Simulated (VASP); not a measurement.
Li3In: single point with PBE

Li3In:

```
CELL_PARAMETERS angstrom
4.91729 0.00000 0.00000
0.00000 4.91729 0.00000
0.00000 0.00000 4.91729
ATOMIC_POSITIONS crystal
Li 0.00000 0.50000 0.50000
Li 0.50000 0.00000 0.50000
Li 0.50000 0.50000 0.00000
In 0.00000 0.00000 0.00000
```

The cell comes from a database or a generator and needn't be the stable form of this composition.

The cell isn't the ideal one: Rb replaced by Li, lengths x 0.794, strained and moved within the space group.

```yaml
Program: VASP 6.6.1
Task: single point
Functional: PBE
Potentials_or_basis: VASP PAW PBE potentials, release 64 (Li_sv, In_d)
Cutoff: 520 eV
k_mesh: 8 × 8 × 8
Occupations: gaussian, width 0.1 eV
Spin: no spin polarisation
Dipole_correction: no
Further_INCAR_settings: ALGO = Fast; EDIFF = 1e-06; NBANDS = 19
```

The band gap on the k mesh is none (metal or under the smearing width).

Levels at points of the mesh, in eV from the Fermi level:
```
           k point  band 8  band 9  band 10  band 11  band 12  band 13  band 14  band 15
(0.00, 0.00, 0.00)  -14.31   -5.54     0.42     0.42     0.42     0.67     3.35     3.35
(0.50, 0.00, 0.00)  -14.30   -5.01    -2.28     1.48     1.48     2.61     2.74     2.74
(0.50, 0.50, 0.00)  -14.30   -4.50    -1.33    -1.33    -0.51     2.42     3.34     4.18
(0.50, 0.50, 0.50)  -14.30   -3.92    -0.86    -0.86    -0.86     0.11     1.82     1.82
```

Wall time 2.6 min on 1 thread of Intel(R) Xeon(R) Platinum 8259CL CPU @ 2.50GHz (Skylake/Cascade Lake), on a shared host, peak memory 0.27 GiB.
